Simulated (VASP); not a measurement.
# LuSi2 (P6/mmm) in VASP: further runs

The runs below take LuSi2 through electric field gradients, with PBEsol.

All numbers are computed with VASP 6.6.1; they aren't measurements. Logs are shortened: lines on timing, memory, paths and dates and some standing lists are left out, and cuts for length are marked.

**1. The cell of the first run**

The structure is hexagonal, space group P6/mmm (No. 191). The conventional cell has a = 3.725 Å, b = 3.725 Å, c = 4.023 Å, α = 90.00°, β = 90.00°, γ = 120.00°. Lu (site symmetry 6/mmm) has 12 Si at 2.94 Å and 8 Lu at 3.72 to 4.02 Å within 4.1 Å. Si (site symmetry -6m2) has 3 Si at 2.15 Å within 2.8 Å.

**2. Electric field gradients, PBEsol (16.11 Å³/atom)**

The input, INCAR:

```
PREC = Accurate
ENCUT = 520
EDIFF = 1E-8
ISMEAR = -1
SIGMA = 0.05
LREAL = False
LASPH = True
NELM = 120
ALGO = Normal
ISIF = 2
LWAVE = False
LCHARG = False
GGA = PS
LEFG = True
NBANDS = 24
GGA_COMPAT = False
```

The input, KPOINTS:

```
Automatic mesh
0
Gamma
  13 13 10
```

The input, POSCAR:

```
LuSi2
1.0
    3.7248334934      0.0000000000      0.0000000000
   -1.8624167466      3.2258004301      0.0000000000
    0.0000000000      0.0000000000      4.0228179729
Lu Si
1 2
Direct
    0.0000000000      0.0000000000      0.0000000000
    0.3333333333      0.6666666667      0.5000000000
    0.6666666667      0.3333333333      0.5000000000
```

Potentials or basis: VASP PAW PBE potentials, release 64 (Lu, Si).

Run with:

```bash
$ cat potpaw_PBE.64/Lu/POTCAR potpaw_PBE.64/Si/POTCAR > POTCAR
$ mpirun -np 1 vasp_std > vasp.out
```

OUTCAR:

```text
PREC = Accurate
   ENCUT = 520
   EDIFF = 1E-8
   ISMEAR = -1
   LREAL = False
   LASPH = True
   NELM = 120
   ISIF = 2
   GGA = PS

 ion  position               nearest neighbor table
   1  0.000  0.000  0.000-   2 2.94   3 2.94   2 2.94   3 2.94   2 2.94   2 2.94   3 2.94   3 2.94
                             3 2.94   3 2.94   2 2.94   2 2.94
   2  0.333  0.667  0.500-   3 2.15   3 2.15   3 2.15   1 2.94   1 2.94   1 2.94   1 2.94   1 2.94
                             1 2.94
   3  0.667  0.333  0.500-   2 2.15   2 2.15   2 2.15   1 2.94   1 2.94   1 2.94   1 2.94   1 2.94
                             1 2.94

  LATTYP: Found a hexagonal cell.
 ALAT       =     3.7248334934
 C/A-ratio  =     1.0799994094

  Lattice vectors:

 A1 = (   3.7248334934,   0.0000000000,   0.0000000000)
 A2 = (  -1.8624167466,   3.2258004301,   0.0000000000)
 A3 = (   0.0000000000,   0.0000000000,   4.0228179729)

Analysis of symmetry for initial positions (statically):
=====================================================================
 Subroutine PRICEL returns:
 Original cell was already a primitive cell.

 Routine SETGRP: Setting up the symmetry group for a
 hexagonal supercell.

 Subroutine GETGRP returns: Found 24 space group operations
 (whereof 24 operations were pure point group operations)
 out of a pool of 24 trial point group operations.

The static configuration has the point symmetry D_6h.

Analysis of symmetry for dynamics (positions and initial velocities):
=====================================================================
 Subroutine PRICEL returns:
 Original cell was already a primitive cell.

 Routine SETGRP: Setting up the symmetry group for a
 hexagonal supercell.

 Subroutine GETGRP returns: Found 24 space group operations
 (whereof 24 operations were pure point group operations)
 out of a pool of 24 trial point group operations.

The dynamic configuration has the point symmetry D_6h.

 Subroutine INISYM returns: Found 24 space group operations
 (whereof 24 operations are pure point group operations),
 and found     1 'primitive' translations

----------------------------------------------------------------------------------------

                                     Primitive cell

  volume of cell :      48.3364

  direct lattice vectors                    reciprocal lattice vectors
     3.724833493  0.000000000  0.000000000     0.268468376  0.155000289  0.000000000
    -1.862416747  3.225800430  0.000000000     0.000000000  0.310000579  0.000000000
     0.000000000  0.000000000  4.022817973     0.000000000  0.000000000  0.248581966

  length of vectors
     3.724833493  3.724833493  4.022817973     0.310000579  0.310000579  0.248581966

  position of ions in fractional coordinates (direct lattice)
     0.000000000  0.000000000  0.000000000
     0.333333333  0.666666667  0.500000000
     0.666666667  0.333333333  0.500000000

  ion indices of the primitive-cell ions
   primitive index   ion index
                 1           1
                 2           2
                 3           3

----------------------------------------------------------------------------------------

 KPOINTS: Automatic mesh

Automatic generation of k-mesh.
 Grid dimensions read from file:
 generate k-points for:   13   13   10

 Generating k-lattice:

  Cartesian coordinates                     Fractional coordinates (reciprocal lattice)
     0.020651414  0.011923099  0.000000000     0.076923077  0.000000000  0.000000000
     0.000000000  0.023846198  0.000000000     0.000000000  0.076923077  0.000000000
     0.000000000  0.000000000  0.024858197     0.000000000  0.000000000  0.100000000

  Length of vectors
     0.023846198  0.023846198  0.024858197

  Shift w.r.t. Gamma in fractional coordinates (k-lattice)
     0.000000000  0.000000000  0.000000000

 Subroutine IBZKPT returns following result:
 ===========================================

 Found    126 irreducible k-points:

 Following reciprocal coordinates:
            Coordinates               Weight
  0.000000  0.000000  0.000000      1.000000
  0.076923  0.000000  0.000000      6.000000
  0.153846  0.000000  0.000000      6.000000
  0.230769  0.000000  0.000000      6.000000
  0.307692  0.000000  0.000000      6.000000
  0.384615  0.000000  0.000000      6.000000
[... 16 lines left out ...]
  0.076923  0.000000  0.100000     12.000000
  0.153846  0.000000  0.100000     12.000000
 [... further k-points ...]
   k-points           NKPTS =    126   k-points in BZ     NKDIM =    126   number of bands    NBANDS=     24
   number of dos      NEDOS =    301   number of ions     NIONS =      3
   total plane-waves  NPLWV =  23520
   dimension x,y,z NGX =    28 NGY =   28 NGZ =   30
   dimension x,y,z NGXF=    56 NGYF=   56 NGZF=   60
   ions per type =               1   2
   NGX,Y,Z   is equivalent  to a cutoff of  12.50, 12.50, 12.40 a.u.
   NGXF,Y,Z  is equivalent  to a cutoff of  24.99, 24.99, 24.80 a.u.
 SYSTEM =  unknown system
   PREC   = accura    normal or accurate (medium, high low for compatibility)
   ISTART =      0    job   : 0-new  1-cont  2-samecut
   ICHARG =      2    charge: 1-file 2-atom 10-const
   ISPIN  =      1    spin polarized calculation?
   LNONCOLLINEAR =      F non collinear calculations
   LSORBIT =      F    spin-orbit coupling
   LASPH  =      T    aspherical Exc in radial PAW
   ENCUT  =  520.0 eV  38.22 Ry    6.18 a.u.   6.93  6.93  7.48*2*pi/ulx,y,z
   NELM   =    120;   NELMIN=  2; NELMDL= -5     # of ELM steps
   EDIFF  = 0.1E-07   stopping-criterion for ELM
   LREAL  =      F    real-space projection
   EDIFFG = 0.1E-06   stopping-criterion for IOM
   NSW    =      0    number of steps for IOM
   IBRION =     -1    ionic relax: 0-MD 1-quasi-New 2-CG
   NFREE  =      0    steps in history (QN), initial steepest desc. (CG)
   ISIF   =      2    stress and relaxation
   ISYM   =      2    0-nonsym 1-usesym 2-fastsym
   POTIM  = 0.5000    time-step for ionic-motion
   TEBEG  =    0.0;   TEEND  =   0.0 temperature during run
   PSTRESS=    0.0 pullay stress
   NELECT =      33.0000    total number of electrons
   NUPDOWN=      -1.0000    fix difference up-down
   EMIN   =  10.00;   EMAX   =-10.00  energy-range for DOS
   EFERMI =   0.00;   METHOD = LEGACY
   ISMEAR =    -1;   SIGMA  =   0.05  broadening in eV -4-tet -1-fermi 0-gaus
   EFERMI_NEDOS =   21; number of points for ismear=-14 and -15
   IALGO  =     38    algorithm
   IMIX   =      4    mixing-type and parameters
     AMIX     =   0.40;   BMIX     =  1.00
     AMIX_MAG =   1.60;   BMIX_MAG =  1.00
  volume/ion in A,a.u.               =      16.11       108.73
  Fermi-wavevector in a.u.,A,eV,Ry     =   1.441522  2.724081 28.272706  2.077985
  Thomas-Fermi vector in A             =   2.560145
   LORBIT       =      0    0 simple, 1 ext, 2 COOP (PROOUT), +10 PAW based schemes
   GGA     = PS    functional components
   LHFCALC =     F    Hartree Fock is set to
   AEXX    =    0.0000 exact exchange contribution
   IVDW    =     0    specifies the selected vdW correction
   LEPSILON=     F    determine dielectric tensor
   LRPA    =     F    only Hartree local field effects (RPA)
 non-spin polarized calculation
  energy-cutoff  :      520.00
  volume of cell :       48.34
 maximum number of plane-waves:      1318
 NGX is ok and might be reduce to    28
   NGX = 13   NGY = 13   NGZ = 15

 number of electron      33.0000015 magnetization

 Free energy of the ion-electron system (eV)
  ---------------------------------------------------
  ext. energy  EPLUGINS =         0.00000000
  ---------------------------------------------------
  free energy    TOTEN  =       -17.31993914 eV

  energy without entropy =      -17.30511859  energy(sigma->0) =      -17.31252886

 E-fermi :   7.9288     XC(G=0): -11.8158

 val. band max:        7.9195145211   @ k =   0.1538   0.0000   0.4000
 cond. band min:       7.9294232629   @ k =   0.1538   0.1538   0.3000
 fundamental gap:      0.0099087418
 Fermi energy:         7.9287958429

 k-point     1 :       0.0000    0.0000    0.0000
  band No.  band energies     occupation
      1     -48.3482      2.00000
      2     -19.1125      2.00000
      3     -18.9757      2.00000
      4     -18.9757      2.00000
      5      -5.8173      2.00000
      6       2.6817      2.00000
[... 16 lines left out ...]
     23      11.7332      0.00000
     24      11.9896      0.00000

 k-point     2 :       0.0769    0.0000    0.0000
  band No.  band energies     occupation
      1     -48.3478      2.00000
      2     -19.1104      2.00000
      3     -18.9889      2.00000
      4     -18.9786      2.00000
      5      -5.7270      2.00000
      6       2.6867      2.00000
[... 16 lines left out ...]
     23      11.9113      0.00000
     24      12.5304      0.00000

 k-point     3 :       0.1538    0.0000    0.0000
  band No.  band energies     occupation
      1     -48.3466      2.00000
      2     -19.1045      2.00000
      3     -19.0252      2.00000
      4     -18.9869      2.00000
      5      -5.4595      2.00000
      6       2.5559      2.00000
[... 16 lines left out ...]
     23      12.4260      0.00000
     24      13.1860      0.00000

 k-point     4 :       0.2308    0.0000    0.0000
  band No.  band energies     occupation
      1     -48.3450      2.00000
      2     -19.0963      2.00000
      3     -19.0757      2.00000
      4     -18.9984      2.00000
      5      -5.0244      2.00000
      6       1.6104      2.00000
[... 16 lines left out ...]
     23      13.2284      0.00000
     24      13.4198      0.00000

 k-point     5 :       0.3077    0.0000    0.0000
  band No.  band energies     occupation
      1     -48.3432      2.00000
      2     -19.1285      2.00000
      3     -19.0875      2.00000
      4     -19.0107      2.00000
      5      -4.4366      2.00000
      6       0.4483      2.00000
[... 451 lines left out ...]
 k-point    22 :       0.0000    0.0000    0.1000
  band No.  band energies     occupation
      1     -48.3481      2.00000
      2     -19.1231      2.00000
      3     -18.9749      2.00000
      4     -18.9749      2.00000
      5      -5.7309      2.00000
      6       2.6464      2.00000
[... 16 lines left out ...]
     23      11.4523      0.00000
     24      12.3183      0.00000

 k-point    23 :       0.0769    0.0000    0.1000
  band No.  band energies     occupation
      1     -48.3477      2.00000
      2     -19.1208      2.00000
      3     -18.9880      2.00000
      4     -18.9779      2.00000
      5      -5.6427      2.00000
      6       2.6538      2.00000
[... 16 lines left out ...]
     23      11.4763      0.00000
     24      12.8990      0.00000

 k-point    24 :       0.1538    0.0000    0.1000
  band No.  band energies     occupation
      1     -48.3465      2.00000
      2     -19.1147      2.00000
      3     -19.0241      2.00000
      4     -18.9861      2.00000
      5      -5.3816      2.00000
      6       2.5453      2.00000
[... 16 lines left out ...]
     23      12.0054      0.00000
     24      13.2505      0.00000

 [... further k-points ...]
[... 5 lines left out ...]
  --------------------------------------------------------------------------------------
  -------------------------------------------------------------------------------------
  Total        8.0385955      8.0385955     -0.7662940      0.0000000     -0.0000000      0.0000000
  in kB      266.4501805    266.4501805    -25.3998569      0.0000000     -0.0000000      0.0000000
  external PRESSURE =     169.1668347 kB  Pullay stress =       0.0000000 kB

 VOLUME and BASIS-vectors are now :
 -----------------------------------------------------------------------------
  energy-cutoff  :      520.00
  volume of cell :       48.34
      direct lattice vectors                 reciprocal lattice vectors
     3.724833493  0.000000000  0.000000000     0.268468376  0.155000289  0.000000000
    -1.862416747  3.225800430  0.000000000     0.000000000  0.310000579  0.000000000
     0.000000000  0.000000000  4.022817973     0.000000000  0.000000000  0.248581966

 POSITION                                       TOTAL-FORCE (eV/Angst)
 -----------------------------------------------------------------------------------
      0.00000      0.00000      0.00000        -0.000000      0.000000      0.000000
     -0.00000      2.15053      2.01141        -0.000000      0.000000      0.000000
      1.86242      1.07527      2.01141         0.000000      0.000000      0.000000
 -----------------------------------------------------------------------------------
    total drift:                               -0.000000      0.000000      0.000000

  FREE ENERGIE OF THE ION-ELECTRON SYSTEM (eV)
  ---------------------------------------------------
  free  energy   TOTEN  =       -17.3199391356 eV

  energy  without entropy=      -17.3051185910  energy(sigma->0) =      -17.31252886

 Electric field gradients (V/A^2)
---------------------------------------------------------------------
 ion       V_xx      V_yy      V_zz      V_xy      V_xz      V_yz
---------------------------------------------------------------------
   1       3.286     3.290    -6.576     0.004     0.000    -0.000
   2      -3.643    -3.643     7.286     0.000     0.000     0.000
   3      -3.643    -3.643     7.286     0.000     0.000     0.000
---------------------------------------------------------------------

 Electric field gradients after diagonalization (V/A^2)
 (convention: |V_zz| > |V_xx| > |V_yy|)
----------------------------------------------------------------------
 ion       V_xx      V_yy      V_zz     asymmetry (V_yy - V_xx)/ V_zz
----------------------------------------------------------------------
   1       3.292     3.284    -6.576       0.001
   2      -3.643    -3.643     7.286       0.000
   3      -3.643    -3.643     7.286       0.000
----------------------------------------------------------------------

           NMR quadrupolar parameters

 Cq : quadrupolar parameter    Cq=e*Q*V_zz/h
 eta: asymmetry parameters     (V_yy - V_xx)/ V_zz
 Q  : nuclear electric quadrupole moment in mb (millibarn)
----------------------------------------------------------------------
 ion       Cq(MHz)       eta       Q (mb)
----------------------------------------------------------------------
   1      -0.016       0.001       1.000
   2       0.018       0.000       1.000
   3       0.018       0.000       1.000
----------------------------------------------------------------------
```

Wall time 2.6 min (1 thread of Oxide Virtual Turin-like, shared host); peak memory 0.25 GiB.

What came out:

```yaml
Free_energy: -17.3199 eV
Pressure: 16.9 GPa
Band_gap_on_the_k_mesh: zero (an odd number of electrons rules out a gap without spin polarisation)
Largest_electric_field_gradient_by_atom: Lu -6.6; Si +7.3 V/Å²
```

Levels at points of the mesh, in eV from the Fermi level:
```tsv
k point	band 14	band 15	band 16	band 17	band 18	band 19
(0.00, 0.00, 0.00)	-3.54	-3.40	-2.55	0.76	1.18	1.18
(0.00, 0.00, 0.50)	-2.58	-2.58	-1.06	-1.06	0.65	0.65
```

Electric field gradients, principal values (V/Å²):
| atom | least | middle | greatest (by size) |
| --- | --- | --- | --- |
| 1 Lu | 3.284 | 3.292 | -6.576 |
| 2 Si | -3.643 | -3.643 | 7.286 |
| 3 Si | -3.643 | -3.643 | 7.286 |

Caveat: the stress differs along the axes, from -3 to 27 GPa; without QUAD_EFG the Cq values of the log hold for a quadrupole moment of 1 mb, not for the nuclei; the PAW data sets were made with another functional, which shifts forces and pressure a little; spin-orbit coupling is left out, which moves the levels of the heavy elements; an odd number of electrons without spin polarisation forces a metal; a magnetic or distorted state may lie lower.

(Part 1 of 2 ends here.)
